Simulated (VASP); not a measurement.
# Cu2SO4 (Cu2SO4 monolayer (from Fddd)) in VASP: single point with HSE06

Aim: the single point of Cu2SO4 (Cu2SO4 monolayer (from Fddd)) with HSE06.

Program: VASP 6.6.1. These are calculated values, not measurements. Logs are shortened: lines on timing, memory, paths and dates and some standing lists are left out, and cuts for length are marked.

## Step 1: Starting point

The cell holds a slab with vacuum, 7 atoms: a = 5.751 Å, b = 4.530 Å, c = 30.000 Å, α = 90.00°, β = 90.00°, γ = 113.20°.

## Step 2: Single point, HSE06

POSCAR reads:

```
Cu2SO4
1.0
    5.7507514811     -0.0234600621      0.0000000000
   -1.7673488783      4.1712542561      0.0000000000
    0.0000000000      0.0000000000     30.0000000000
Cu S O
2 1 4
Direct
    0.0000000000      0.0000000000      0.5230593188
    0.0000000000      0.5000000000      0.4769406812
    0.5000000000      0.5000000000      0.5000000000
    0.3400780206      0.2325520051      0.5297129547
    0.6599219794      0.3924739845      0.4702870453
    0.6599219794      0.7674479949      0.5297129547
    0.3400780206      0.6075260155      0.4702870453
```

INCAR.step1 reads:

```
SYSTEM = Cu2SO4
PREC     = Accurate       ! precision mode
ENCUT    = 520            ! plane-wave cutoff, eV
EDIFF    = 1E-5           ! SCF threshold, eV
ISMEAR   = 0              ! smearing method
SIGMA    = 0.01           ! smearing width, eV
LREAL    = .False.        ! projectors in reciprocal space
LASPH    = .True.         ! aspherical terms in the spheres
NELM     = 100            ! most SCF steps
ALGO     = Normal         ! electronic algorithm
ISIF     = 2              ! what is computed and relaxed
LWAVE    = .True.         ! write WAVECAR
LCHARG   = .False.        ! write CHGCAR
LDIPOL   = .True.       
IDIPOL   = 3            
DIPOL    = 0.5 0.5 0.500
NBANDS   = 35             ! bands
GGA      = PE             ! functional
ISYM     = 0            
LUSENCCL = .False.
```

INCAR.step2 reads:

```
SYSTEM = Cu2SO4
PREC     = Accurate       ! precision mode
ENCUT    = 520            ! plane-wave cutoff, eV
EDIFF    = 1E-6           ! SCF threshold, eV
ISMEAR   = 0              ! smearing method
SIGMA    = 0.01           ! smearing width, eV
LREAL    = .False.        ! projectors in reciprocal space
LASPH    = .True.         ! aspherical terms in the spheres
NELM     = 100            ! most SCF steps
ALGO     = Normal         ! electronic algorithm
ISIF     = 2              ! what is computed and relaxed
LWAVE    = .False.        ! write WAVECAR
LCHARG   = .False.        ! write CHGCAR
LDIPOL   = .True.       
IDIPOL   = 3            
DIPOL    = 0.5 0.5 0.500
GGA      = PE             ! functional
LHFCALC  = .True.         ! exact exchange
HFSCREEN = 0.2079         ! screening, 1/A
PRECFOCK = Fast         
NBANDS   = 35             ! bands
ISTART   = 1            
ISYM     = 0            
LUSENCCL = .False.
```

KPOINTS reads:

```
Automatic mesh
0
Gamma
  2 3 1
  0 0 0
```

Potentials or basis: VASP PAW PBE potentials, release 64 (Cu, S, O).

Run with:

```console
> cat potpaw_PBE.64/Cu/POTCAR potpaw_PBE.64/S/POTCAR potpaw_PBE.64/O/POTCAR > POTCAR
> cp INCAR.step1 INCAR
> mpirun -np 1 vasp_std > vasp.out
> cp INCAR.step2 INCAR
> mpirun -np 1 vasp_std > vasp.out
```

OUTCAR:

```text
SYSTEM = Cu2SO4
   PREC = Accurate
   ENCUT = 520
   EDIFF = 1E-6
   ISMEAR = 0
   LREAL = .False.
   LASPH = .True.
   NELM = 100
   ISIF = 2
   GGA = PE
   LHFCALC = .True.
   HFSCREEN = 0.2079
   PRECFOCK = Fast
   ISTART = 1
   ISYM = 0

 ion  position               nearest neighbor table
   1  0.000  0.000  0.523-   4 1.83   6 1.83   2 2.65   2 2.65
   2  0.000  0.500  0.477-   7 1.83   5 1.83   1 2.65   1 2.65
   3  0.500  0.500  0.500-   6 1.49   4 1.49   5 1.49   7 1.49
   4  0.340  0.233  0.530-   3 1.49   1 1.83
   5  0.660  0.392  0.470-   3 1.49   2 1.83
   6  0.660  0.767  0.530-   3 1.49   1 1.83
   7  0.340  0.608  0.470-   3 1.49   2 1.83

IMPORTANT INFORMATION: All symmetrisations will be switched off!
NOSYMM: (Re-)initialisation of all symmetry stuff for point group C_1.

----------------------------------------------------------------------------------------

                                     Primitive cell

  volume of cell :     718.3915

  direct lattice vectors                    reciprocal lattice vectors
     5.750751481 -0.023460062  0.000000000     0.174191401  0.073804414 -0.000000000
    -1.767348878  4.171254256  0.000000000     0.000979691  0.240151138 -0.000000000
     0.000000000  0.000000000 30.000000000    -0.000000000 -0.000000000  0.033333333

  length of vectors
     5.750799333  4.530218993 30.000000000     0.189181753  0.240153136  0.033333333

  position of ions in fractional coordinates (direct lattice)
     0.000000000  0.000000000  0.523059319
     0.000000000  0.500000000  0.476940681
     0.500000000  0.500000000  0.500000000
     0.340078021  0.232552005  0.529712955
     0.659921979  0.392473985  0.470287045
     0.659921979  0.767447995  0.529712955
     0.340078021  0.607526015  0.470287045

  ion indices of the primitive-cell ions
   primitive index   ion index
                 1           1
                 2           2
                 3           3
                 4           4
                 5           5
                 6           6
                 7           7

----------------------------------------------------------------------------------------

 KPOINTS: Automatic mesh

Automatic generation of k-mesh.
 Grid dimensions read from file:
 generate k-points for:    2    3    1

 Generating k-lattice:

  Cartesian coordinates                     Fractional coordinates (reciprocal lattice)
     0.087095700  0.036902207 -0.000000000     0.500000000  0.000000000  0.000000000
     0.000326564  0.080050379 -0.000000000     0.000000000  0.333333333  0.000000000
    -0.000000000 -0.000000000  0.033333333     0.000000000  0.000000000  1.000000000

  Length of vectors
     0.094590876  0.080051045  0.033333333

  Shift w.r.t. Gamma in fractional coordinates (k-lattice)
     0.000000000  0.000000000  0.000000000

 -----------------------------------------------------------------------------
|                                                                             |
|           W    W    AA    RRRRR   N    N  II  N    N   GGGG   !!!           |
|           W    W   A  A   R    R  NN   N  II  NN   N  G    G  !!!           |
|           W    W  A    A  R    R  N N  N  II  N N  N  G       !!!           |
|           W WW W  AAAAAA  RRRRR   N  N N  II  N  N N  G  GGG   !            |
|           WW  WW  A    A  R   R   N   NN  II  N   NN  G    G                |
|           W    W  A    A  R    R  N    N  II  N    N   GGGG   !!!           |
|                                                                             |
|     Your reciprocal lattice and k-lattice belong to different lattice       |
|     classes:                                                                |
|                                                                             |
|        The reciprocal lattice is base centered orthorhombic,                |
|        whereas your k-lattice is simple monoclinic.                         |
|                                                                             |
|     Results are often still useful ...                                      |
|                                                                             |
 -----------------------------------------------------------------------------

 WARNING: IBZKPT: internal override: KBLOWUP is changed to .FALSE.
      ... skipping the blow-up phase ...

 Subroutine IBZKPT returns following result:
 ===========================================

 Found      4 irreducible k-points:

 Following reciprocal coordinates:
            Coordinates               Weight
  0.000000  0.000000  0.000000      1.000000
  0.500000  0.000000  0.000000      1.000000
  0.000000  0.333333  0.000000      2.000000
  0.500000  0.333333  0.000000      2.000000
   k-points           NKPTS =      4   k-points in BZ     NKDIM =      6   number of bands    NBANDS=     35
   number of dos      NEDOS =    301   number of ions     NIONS =      7
   total plane-waves  NPLWV = 387072
   dimension x,y,z NGX =    48 NGY =   36 NGZ =  224
   dimension x,y,z NGXF=    96 NGYF=   72 NGZF=  448
   ions per type =               2   1   4
   NGX,Y,Z   is equivalent  to a cutoff of  13.88, 13.21, 12.41 a.u.
   NGXF,Y,Z  is equivalent  to a cutoff of  27.75, 26.42, 24.83 a.u.
 SYSTEM =  Cu2SO4
   PREC   = accura    normal or accurate (medium, high low for compatibility)
   ISTART =      1    job   : 0-new  1-cont  2-samecut
   ICHARG =      0    charge: 1-file 2-atom 10-const
   ISPIN  =      1    spin polarized calculation?
   LNONCOLLINEAR =      F non collinear calculations
   LSORBIT =      F    spin-orbit coupling
   LASPH  =      T    aspherical Exc in radial PAW
   ENCUT  =  520.0 eV  38.22 Ry    6.18 a.u.  10.69  8.42 55.78*2*pi/ulx,y,z
   NELM   =    100;   NELMIN=  2; NELMDL=  0     # of ELM steps
   EDIFF  = 0.1E-05   stopping-criterion for ELM
   LREAL  =      F    real-space projection
   EDIFFG = 0.1E-04   stopping-criterion for IOM
   NSW    =      0    number of steps for IOM
   IBRION =     -1    ionic relax: 0-MD 1-quasi-New 2-CG
   NFREE  =      0    steps in history (QN), initial steepest desc. (CG)
   ISIF   =      2    stress and relaxation
   ISYM   =      0    0-nonsym 1-usesym 2-fastsym
   POTIM  = 0.5000    time-step for ionic-motion
   TEBEG  =    0.0;   TEEND  =   0.0 temperature during run
   PSTRESS=    0.0 pullay stress
   NELECT =      52.0000    total number of electrons
   NUPDOWN=      -1.0000    fix difference up-down
   EMIN   =  10.00;   EMAX   =-10.00  energy-range for DOS
   EFERMI =   0.00;   METHOD = LEGACY
   ISMEAR =     0;   SIGMA  =   0.01  broadening in eV -4-tet -1-fermi 0-gaus
   EFERMI_NEDOS =   21; number of points for ismear=-14 and -15
   IALGO  =     38    algorithm
   IMIX   =      1    mixing-type and parameters
     AMIX     =   0.40;   BMIX     =  1.00
     AMIX_MAG =   1.60;   BMIX_MAG =  1.00
  volume/ion in A,a.u.               =     102.63       692.56
  Fermi-wavevector in a.u.,A,eV,Ry     =   0.682269  1.289301  6.333387  0.465491
  Thomas-Fermi vector in A             =   1.761293
   LORBIT       =      0    0 simple, 1 ext, 2 COOP (PROOUT), +10 PAW based schemes
   GGA     = PE    functional components
   LHFCALC =     T    Hartree Fock is set to
   PRECFOCK=fast      Normal, Fast or Accurate (Low or Medium for compatibility)
   ENCUT4O =  -1.0   cutoff for four orbital integrals eV
   NKREDX  =     1    reduce k-point grid by
   NKREDY  =     1    reduce k-point grid by
   NKREDZ  =     1    reduce k-point grid by
   AEXX    =    0.2500 exact exchange contribution
   HFSCREEN=    0.2079 screening length (either q_TF or 0.3 A-1)
   HFSCREENC=   0.2079 screening length for correlation (either q_TF or 0.3 A-1)
   ENCUTFOCK=  -1.0 apply spherical cutoff to Coloumb kernel
   IVDW    =     0    specifies the selected vdW correction
   LEPSILON=     F    determine dielectric tensor
   LRPA    =     F    only Hartree local field effects (RPA)
 non-spin polarized calculation
 Gauss-broadening in eV      SIGMA  =   0.01
  energy-cutoff  :      520.00
  volume of cell :      718.39
 maximum number of plane-waves:     19396
 NGX is ok and might be reduce to    48
  NGX = 24; NGY = 18; NGZ =126

 number of electron      52.0000017 magnetization

 dipolmoment           0.000000      0.000000      0.000125 electrons x Angstroem

 Free energy of the ion-electron system (eV)
  ---------------------------------------------------
  ext. energy  EPLUGINS =         0.00000000
  ---------------------------------------------------
  free energy    TOTEN  =       -47.53648912 eV

  energy without entropy =      -47.53648912  energy(sigma->0) =      -47.53648912

 E-fermi :  -5.1320     XC(G=0):  -1.4579

 val. band max:       -5.1833934073   @ k =   0.5000   0.0000   0.0000
 cond. band min:      -1.4493987102   @ k =   0.0000   0.0000   0.0000
 fundamental gap:      3.7339946971
 Fermi energy:        -5.1319562997

 k-point     1 :       0.0000    0.0000    0.0000
  band No.  band energies     occupation
      1     -32.2726      2.00000
      2     -28.0767      2.00000
      3     -27.9652      2.00000
      4     -27.7926      2.00000
      5     -17.6577      2.00000
      6     -15.0670      2.00000
[... 27 lines left out ...]
     34       1.7103      0.00000
     35       2.5440      0.00000

 k-point     2 :       0.5000    0.0000    0.0000
  band No.  band energies     occupation
      1     -32.2320      2.00000
      2     -28.0892      2.00000
      3     -27.9908      2.00000
      4     -27.8879      2.00000
      5     -17.1340      2.00000
      6     -14.7637      2.00000
[... 27 lines left out ...]
     34       2.2544      0.00000
     35       2.4082      0.00000

 k-point     3 :       0.0000    0.3333    0.0000
  band No.  band energies     occupation
      1     -32.2331      2.00000
      2     -28.0586      2.00000
      3     -28.0010      2.00000
      4     -27.8734      2.00000
      5     -17.4162      2.00000
      6     -14.9591      2.00000
[... 27 lines left out ...]
     34       2.6009      0.00000
     35       2.8192      0.00000

 k-point     4 :       0.5000    0.3333    0.0000
  band No.  band energies     occupation
      1     -32.2228      2.00000
      2     -28.0566      2.00000
      3     -28.0166      2.00000
      4     -27.8932      2.00000
      5     -17.2861      2.00000
      6     -14.8043      2.00000
[... 27 lines left out ...]
     34       2.9008      0.00000
     35       3.0400      0.00000

------------------------ aborting loop because EDIFF is reached ----------------------------------------

 vacuum level on the upper side and lower side of the slab       (xc-potential included)        -0.301        -0.304

  FORCE on cell =-STRESS in cart. coord.  units (eV):
  Direction    XX          YY          ZZ          XY          YZ          ZX
  --------------------------------------------------------------------------------------
  -------------------------------------------------------------------------------------
  Total        0.6025789     -0.8170530     -2.6159621      0.7320445      0.0000001      0.0000000
  in kB        1.3438887     -1.8222149     -5.8341935      1.6326265      0.0000001      0.0000000
  external PRESSURE =      -2.1041733 kB  Pullay stress =       0.0000000 kB

 VOLUME and BASIS-vectors are now :
 -----------------------------------------------------------------------------
  energy-cutoff  :      520.00
  volume of cell :      718.39
      direct lattice vectors                 reciprocal lattice vectors
     5.750751481 -0.023460062  0.000000000     0.174191401  0.073804414 -0.000000000
    -1.767348878  4.171254256  0.000000000     0.000979691  0.240151138 -0.000000000
     0.000000000  0.000000000 30.000000000    -0.000000000 -0.000000000  0.033333333

 POSITION                                       TOTAL-FORCE (eV/Angst)
 -----------------------------------------------------------------------------------
      0.00000      0.00000     15.69178        -0.000000     -0.000000      0.320612
     -0.88367      2.08563     14.30822         0.000000     -0.000000     -0.328059
      1.99170      2.07390     15.00000         0.000000     -0.000000     -0.003555
      1.54470      0.96206     15.89139         0.600667      1.105989     -0.816585
      3.10141      1.62163     14.10861        -1.211217      0.333249      0.822086
      2.43870      3.18574     15.89139        -0.600667     -1.105989     -0.816585
      0.88199      2.52617     14.10861         1.211217     -0.333248      0.822086
 -----------------------------------------------------------------------------------
    total drift:                                0.000000      0.000000     -0.000063

  FREE ENERGIE OF THE ION-ELECTRON SYSTEM (eV)
  ---------------------------------------------------
  free  energy   TOTEN  =       -47.5364891155 eV

  energy  without entropy=      -47.5364891155  energy(sigma->0) =      -47.53648912

 vacuum level on the upper side and lower side of the slab         0.787         0.783
```

Run time: 13 min. Hardware: 1 × NVIDIA H100 80GB with 1 thread of AMD EPYC 7R13 (Zen 3), shared host; peak memory 1.6 GiB.

Results:

```yaml
Free_energy: -47.5365 eV
Largest_force: 1.501 eV/Å
Band_gap_on_the_k_mesh: 3.73 eV, indirect (least direct gap 4.12 eV)
```

Forces in eV/Å, atoms in the order of the input:
```
Cu   0.000  0.000  0.321
Cu   0.000  0.000 -0.328
S    0.000  0.000 -0.004
O    0.601  1.106 -0.817
O   -1.211  0.333  0.822
O   -0.601 -1.106 -0.817
O    1.211 -0.333  0.822
```

Caveat: the k mesh is coarse (spacing up to 0.59 Å⁻¹), so the values aren't converged, least of all with exact exchange; the PAW data sets were made with another functional, which shifts forces and pressure a little.
